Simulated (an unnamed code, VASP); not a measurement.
**Cross-check of Al2O3 between VASP and the unnamed code**

Aim: how closely do two programs agree when they are given the same cell, functional and k mesh? The cell is taken from a series of runs on this material, whose earlier steps may have relaxed, scaled, displaced or heated it; both programs get it as it stands.

Main program and level: unnamed code; plane waves, with VASP 6.6.1 beside it; PBEsol.

**1. Set-up**

The structure is trigonal, space group R3m (No. 160). The conventional cell has a = 3.016 Å, b = 3.016 Å, c = 17.320 Å, α = 90.00°, β = 90.00°, γ = 120.00°. Al has 6 O at 1.97 to 1.99 Å nearest. Nearest to Al lie 5 O at 1.74 to 1.96 Å. Nearest to O lie 3 Al at 1.74 Å. Nearest to O lie 4 Al at 1.93 to 1.99 Å. Nearest to O lie 4 Al at 1.96 to 1.97 Å. Farther neighbours and most contacts between anions are not listed.

Coordinates:

```cif
data_structure
_symmetry_space_group_name_H-M 'P 1'
_symmetry_Int_Tables_number 1
_cell_length_a 6.0303
_cell_length_b 6.0303
_cell_length_c 6.0303
_cell_angle_alpha 28.961
_cell_angle_beta 28.961
_cell_angle_gamma 28.961
_cell_volume 45.47
loop_
_atom_site_label
_atom_site_type_symbol
_atom_site_fract_x
_atom_site_fract_y
_atom_site_fract_z
_atom_site_occupancy
Al1 Al 0.80707 0.80707 0.80707 1
Al2 Al 0.30672 0.30672 0.30672 1
O3 O 0.97179 0.97179 0.97179 1
O4 O 0.41789 0.41789 0.41789 1
O5 O 0.19354 0.19354 0.19354 1
```

**2. The unnamed code: relaxation of cell and atoms, PBEsol**

The unnamed code runs on its PAW soft_1 files.

The relaxed volume is the usual yardstick between codes: in a stiff, nearly cubic crystal its relative difference is about their pressure difference at one cell divided by the bulk modulus.

input.yaml reads:

```yaml
crystal:
  lattice:
    - [1.5078621311, 0.8705646073, 5.7734325052]
    - [-1.5078621311, 0.8705646073, 5.7734325052]
    - [0.0, -1.7411292146, 5.7734325052]
  atoms:
    - { symbol: Al, position: [0.8070660531, 0.8070660531, 0.8070660531] }
    - { symbol: Al, position: [0.3067221269, 0.3067221269, 0.3067221269] }
    - { symbol: O, position: [0.971787525, 0.971787525, 0.971787525] }
    - { symbol: O, position: [0.4178877967, 0.4178877967, 0.4178877967] }
    - { symbol: O, position: [0.1935354783, 0.1935354783, 0.1935354783] }
kpoints:
  mp_grid: { grid: [9, 9, 9] }
hamiltonian:
  xc: pbesol
  pseudopotentials: { kind: paw, paw: { folder: soft_1 }, xc_functional: pbe }
scf:
  occupations: { method: fixed }
output:
  forces: true
  stress: true
  eigenvalues: true
basis:
  ecutwfc: 600.0
relax:
  adjacent_minimum: "off"
  f_tol: 0.001
  max_steps: 60
  cell: { stress_tol: 0.01 }
```

The run is started by

```sh
dft run input.yaml --threads 4 --pin off --max-ram 16384MiB --backend cpu --events-out ev --progress --plain --runs-dir out
```

Numbers of over 12 decimals in the logs are rounded to 6 here.

The log of the run:

```text
basis.fft_grid_basis auto: the FFT boxes are laid along the combinations [[1, 0, -1], [0, 1, -1], [0, 0, 1]] of the cell's own vectors, 3.016, 3.016 and 6.030 Å long. The dense box has 25×25×50 points. Along the cell's own vectors, as sized, it would have 50×50×50, 4.00 times as many. Of the 6 symmetry operations that the crystal satisfies within crystal.symmetry.tolerance (time reversal apart; of a slab, those that  [...]
Engine: dft, aarch64-unknown-linux-gnu
Pseudopotentials: kind: paw
Pseudopotential: Al, paw, valence charge 3, recommended cutoff 420 eV (normal), soft_1/Al.paw
Pseudopotential: O, paw, valence charge 6, recommended cutoff 420 eV (normal), soft_1/O.paw
Functional definition: PBEsol
  exchange = pbesol_x
  correlation = pbesol_c
Crystal: 5 atoms, lattice volume = 45.472 Å³
Basis set: ecut = 600 eV, 1487 PW (Γ), FFT grids on a1−a3, a2−a3, a3, exchange–correlation on 50×50×100 points (8 copies of the dense FFT grid, shifted against one another)
Bands: 17, of which v1, the nominal top of the filled ones, is band 12 counted from 1 (11 counted from 0)
Symmetry: 6 space group operations
Space group: R3m (ITA 160), of the structure as read, at distance tolerance 3.6e-5 Å
k-points: 85 of 729 (time reversal used)
Non-local potential: Al, projectors of the file, l = 0: 2, l = 1: 2, l = 2: 1
Non-local potential: O, projectors of the file, l = 0: 2, l = 1: 2, l = 2: 1
PAW form: soft (Blöchl's): semilocal exchange-correlation on the pseudo side does not see the compensation charge
PAW frozen core: Al, regenerated for the run's functional, and the local potential with it (the file was generated under x = pbe(κ = 0.804, μ = 0.219515), c = pbe(β = 0.066725))
PAW frozen core: O, regenerated for the run's functional, and the local potential with it (the file was generated under x = pbe(κ = 0.804, μ = 0.219515), c = pbe(β = 0.066725))
PAW one-centre angular grid: Al, 110 points (default); XC on 64 Gauss nodes
PAW one-centre angular grid: O, 110 points (default); XC on 64 Gauss nodes
Initial density: superposition of atomic densities (chi_scale 0.1, normalization cell, long waves kept (reshape's long-wave potential 0.01 eV rms))
Initial wavefunctions: pseudopotential atomic-orbital guess
Functional: x = pbesol(κ = 0.804, μ = 0.123457), c = pbesol(β = 0.046)
SCF iter   1: F=—  HF=-2740.872225 eV  |F-HF|=—  |Δ(HF+E_count)|=         —  Δρ=1.23e-1  dr2=6.73e0  ethr=3.10e-3  ⟨swp⟩=4.9  Hψ=6731  notcnv=0  defer=243
preconditioner: auto → none  [insulator: Δε(μ)=5.511 eV  Ē_g=17.561 eV  n_scr=10 (ndim 8)  ℏωp=27.0 eV  f_vac=0.000  ε∞_Penn≈3.4]
SCF iter   2: F=—  HF=-2739.184625 eV  |F-HF|=—  |Δ(HF+E_count)|=    1.69e0  Δρ=6.87e-2  dr2=9.26e-1  ethr=3.10e-3  ⟨swp⟩=3.0  Hψ=3670  notcnv=0  defer=243
SCF iter   3: F=—  HF=-2738.926960 eV  |F-HF|=—  |Δ(HF+E_count)|=   2.58e-1  Δρ=1.98e-2  dr2=9.46e-2  ethr=3.10e-3  ⟨swp⟩=2.4  Hψ=2887  notcnv=0  defer=217
SCF iter   4: F=—  HF=-2738.917763 eV  |F-HF|=—  |Δ(HF+E_count)|=   9.20e-3  Δρ=2.64e-3  dr2=2.31e-3  ethr=3.94e-4  ⟨swp⟩=2.0  Hψ=1809  notcnv=0  defer=255
SCF iter   5: F=—  HF=-2738.917367 eV  |F-HF|=—  |Δ(HF+E_count)|=   3.97e-4  Δρ=7.10e-4  dr2=1.28e-4  ethr=9.61e-6  ⟨swp⟩=2.0  Hψ=2394  notcnv=0  defer=255
SCF iter   6: F=—  HF=-2738.917361 eV  |F-HF|=—  |Δ(HF+E_count)|=   5.92e-6  Δρ=3.24e-4  dr2=3.27e-5  ethr=5.32e-7  ⟨swp⟩=2.1  Hψ=2321  notcnv=0  defer=239
SCF iter   7: F=—  HF=-2738.917399 eV  |F-HF|=—  |Δ(HF+E_count)|=   3.81e-5  Δρ=9.97e-5  dr2=2.92e-6  ethr=1.36e-7  ⟨swp⟩=2.8  Hψ=2196  notcnv=0  defer=136
SCF iter   8: F=—  HF=-2738.917399 eV  |F-HF|=—  |Δ(HF+E_count)|=   4.08e-7  Δρ=3.72e-5  dr2=4.49e-7  ethr=1.22e-8  ⟨swp⟩=2.3  Hψ=2106  notcnv=0  defer=144
SCF iter   9: F=-2738.917399 eV  HF=-2738.917399 eV  |F-HF|=1.57e-9  |Δ(HF+E_count)|=   5.02e-8  Δρ=7.61e-6  dr2=1.23e-8  ethr=4.17e-10  ⟨swp⟩=9.3  Hψ=8620  notcnv=0
SCF 1 converged in 9 iterations: F = -2738.917399 eV  dr2 = 1.23e-8
  greatest PAW one-centre occupation: 0.861 electrons in one spin orbital (limit 2), on the O atom at site 2 (counted from 0), in its partial waves of l = 0
relax step   1: F+E_penalty+E_count = -2738.91739922 eV  Δ(F+E_penalty+E_count) = +0.000e0 eV  max|allowed force component| = 2.000e-3 eV/Å  Δτ_max = 0.0000 Å  P = -0.003 GPa  Ω = 45.472 Å³  (9 SCF iters, dr2 threshold 1.00e-7 eV, accepted)
[...]
relax step   2: F+E_penalty+E_count = -2738.91739942 eV  Δ(F+E_penalty+E_count) = -1.946e-7 eV  max|allowed force component| = 1.633e-3 eV/Å  Δτ_max = 0.0000 Å  P = -0.002 GPa  Ω = 45.472 Å³  energy of the carried Pulay correction = +3.927e-8 eV  (4 SCF iters, dr2 threshold 4.18e-10 eV, accepted)
[...]
relax step   3: F+E_penalty+E_count = -2738.91739973 eV  Δ(F+E_penalty+E_count) = -3.186e-7 eV  max|allowed force component| = 7.921e-4 eV/Å  Δτ_max = 0.0001 Å  P = +0.002 GPa  Ω = 45.471 Å³  energy of the carried Pulay correction = +1.447e-7 eV  (5 SCF iters, dr2 threshold 1.67e-10 eV, accepted)
[...]
relax step   4: F+E_penalty+E_count = -2738.91739961 eV  Δ(F+E_penalty+E_count) = +1.253e-7 eV  max|allowed force component| = 7.937e-4 eV/Å  Δτ_max = 0.0000 Å  P = +0.002 GPa  Ω = 45.471 Å³  stress off target by 1.99e-3 GPa  SCF on the basis re-selected at this cell (its energy is not comparable with the rows above)  (6 SCF iters)
basis re-selected at this cell: Δ(F+E_penalty+E_count) = +1.253e-7 eV, ΔP = -0.000 GPa vs the last step (what re-selecting the basis moved, of the pressure what is left beyond the Pulay correction that the steps carried, after the strain that the cell walked since its last selection, with what the two solves' SCF thresholds leave and, on support functions, any second-order correction that the steps lacked; it is no m [...]
SCF converged after 6 iterations
Free energy (F): -2738.917400 eV
Harris-Foulkes:  -2738.917400 eV  (|F-HF|=9.09e-13)
Internal energy: -2738.917400 eV  (E = F + TS)
E sigma→0 (E₀):  -2738.917400 eV
Fermi energy:    7.574407 eV
--- Per-component energies (eV) ---
  E_band       = 14.228064
  E_kinetic    = 565.620759
  E_local      = -1026.229641  (includes V_loc(G=0)·N_el)
  E_nonlocal   = 177.306700
  E_hartree    = 386.800582
  E_xc         = -291.452614
  E_vxc        = -336.978802  (∫ρ·V_xc dr)
  E_paw        = -1386.197868  (= ΣΔE_a)
  E_vpaw       = -139.092736  (= ΣTr[D̂ρ^β])
  E_aug_tail   = 0.000607  (compensation charges beyond the density's cutoff)
  E_ewald      = -1164.910066
  E_core_change = 0.144142  (= ΣΔE_core)
  E_smearing   = -0.000000  (= −TS)
  E_closure    = 0.000000  (closes the sum)
  Σ components = -2738.917400   (vs F -2738.917400, Δ=0.00e0)
--- Forces (eV/Å), atoms counted from 1 ---
  atom   1  Al    -0.00000000     0.00000000    -0.00073159
  atom   2  Al     0.00000000    -0.00000000    -0.00059947
  atom   3  O     -0.00000000    -0.00000000     0.00034914
  atom   4  O     -0.00000000     0.00000000     0.00079369
  atom   5  O      0.00000000     0.00000000     0.00018808
  max |Σ_I F_I| component: 1.56e-7 eV/Å
--- Stress (GPa, compression-positive) ---
        0.001723       0.000000       0.000000
        0.000000       0.001723       0.000000
        0.000000       0.000000       0.001992
  P = ⅓ Tr σ = 0.0018 GPa (0.018 kbar)
--- Band table (eV; the first three rows and the last of 85) ---
  k-point 0: bands = [... 8 lower, 5.6555, 6.5461, 6.5461, 7.5744, 11.6491, 15.0735, 15.2331, 19.8655, ... 1 higher]
  k-point 1: bands = [... 8 lower, 5.5068, 6.1061, 6.5580, 7.4081, 12.3388, 15.3759, 15.6022, 19.4056, ... 1 higher]
  k-point 2: bands = [... 8 lower, 5.1824, 5.7941, 6.5444, 7.0231, 13.5817, 15.6163, 16.5301, 18.7208, ... 1 higher]
  k-point 84: bands = [... 8 lower, 5.6100, 6.1235, 6.4734, 6.8045, 13.3773, 14.2431, 15.5695, 19.4264, ... 1 higher]
--- Relaxed structure (3 steps of the walk, 3 accepted, 1 SCFs on fresh bases) ---
  F+E_penalty+E_count = -2738.91739961 eV   max|allowed force component| = 7.937e-4 eV/Å   (the final SCF, on the basis selected at the relaxed cell)
  cell:  # Å, volume = 45.4709 Å³
    - [1.507870, 0.870569, 5.773177]
    - [-1.507870, 0.870569, 5.773177]
    - [0, -1.741138, 5.773177]
  atoms:
    - { symbol: Al, position: [0.807066, 0.807066, 0.807066] }
    - { symbol: Al, position: [0.306715, 0.306715, 0.306715] }
    - { symbol: O, position: [0.971790, 0.971790, 0.971790] }
    - { symbol: O, position: [0.417886, 0.417886, 0.417886] }
    - { symbol: O, position: [0.193541, 0.193541, 0.193541] }
```

Run time: 10 s. Hardware: 4 threads of Arm Neoverse V2, shared host; peak memory 0.45 GiB.

Reading the cycles: dr2 is the Hartree energy of the density residual (eV), the measure of convergence; HF is the Harris–Foulkes estimate of the energy, which meets the free energy F at convergence.

(Part 1 of 2 ends here.)

[Lines on the potential files, build, host, timing and source positions are cut from VASP's logs without a mark.]

[Logs are printed without paths, hosts, clocks, repeated set-up lines and the standing remarks that a program may print on its own settings, such as how far it seeks lower states.]

[Hosts, paths, dates, database ids (printed as entryN), source tags and the programs' standing remarks are cut or masked in the printed files.]

[VASP runs that did not converge can be left out without a line of their own.]
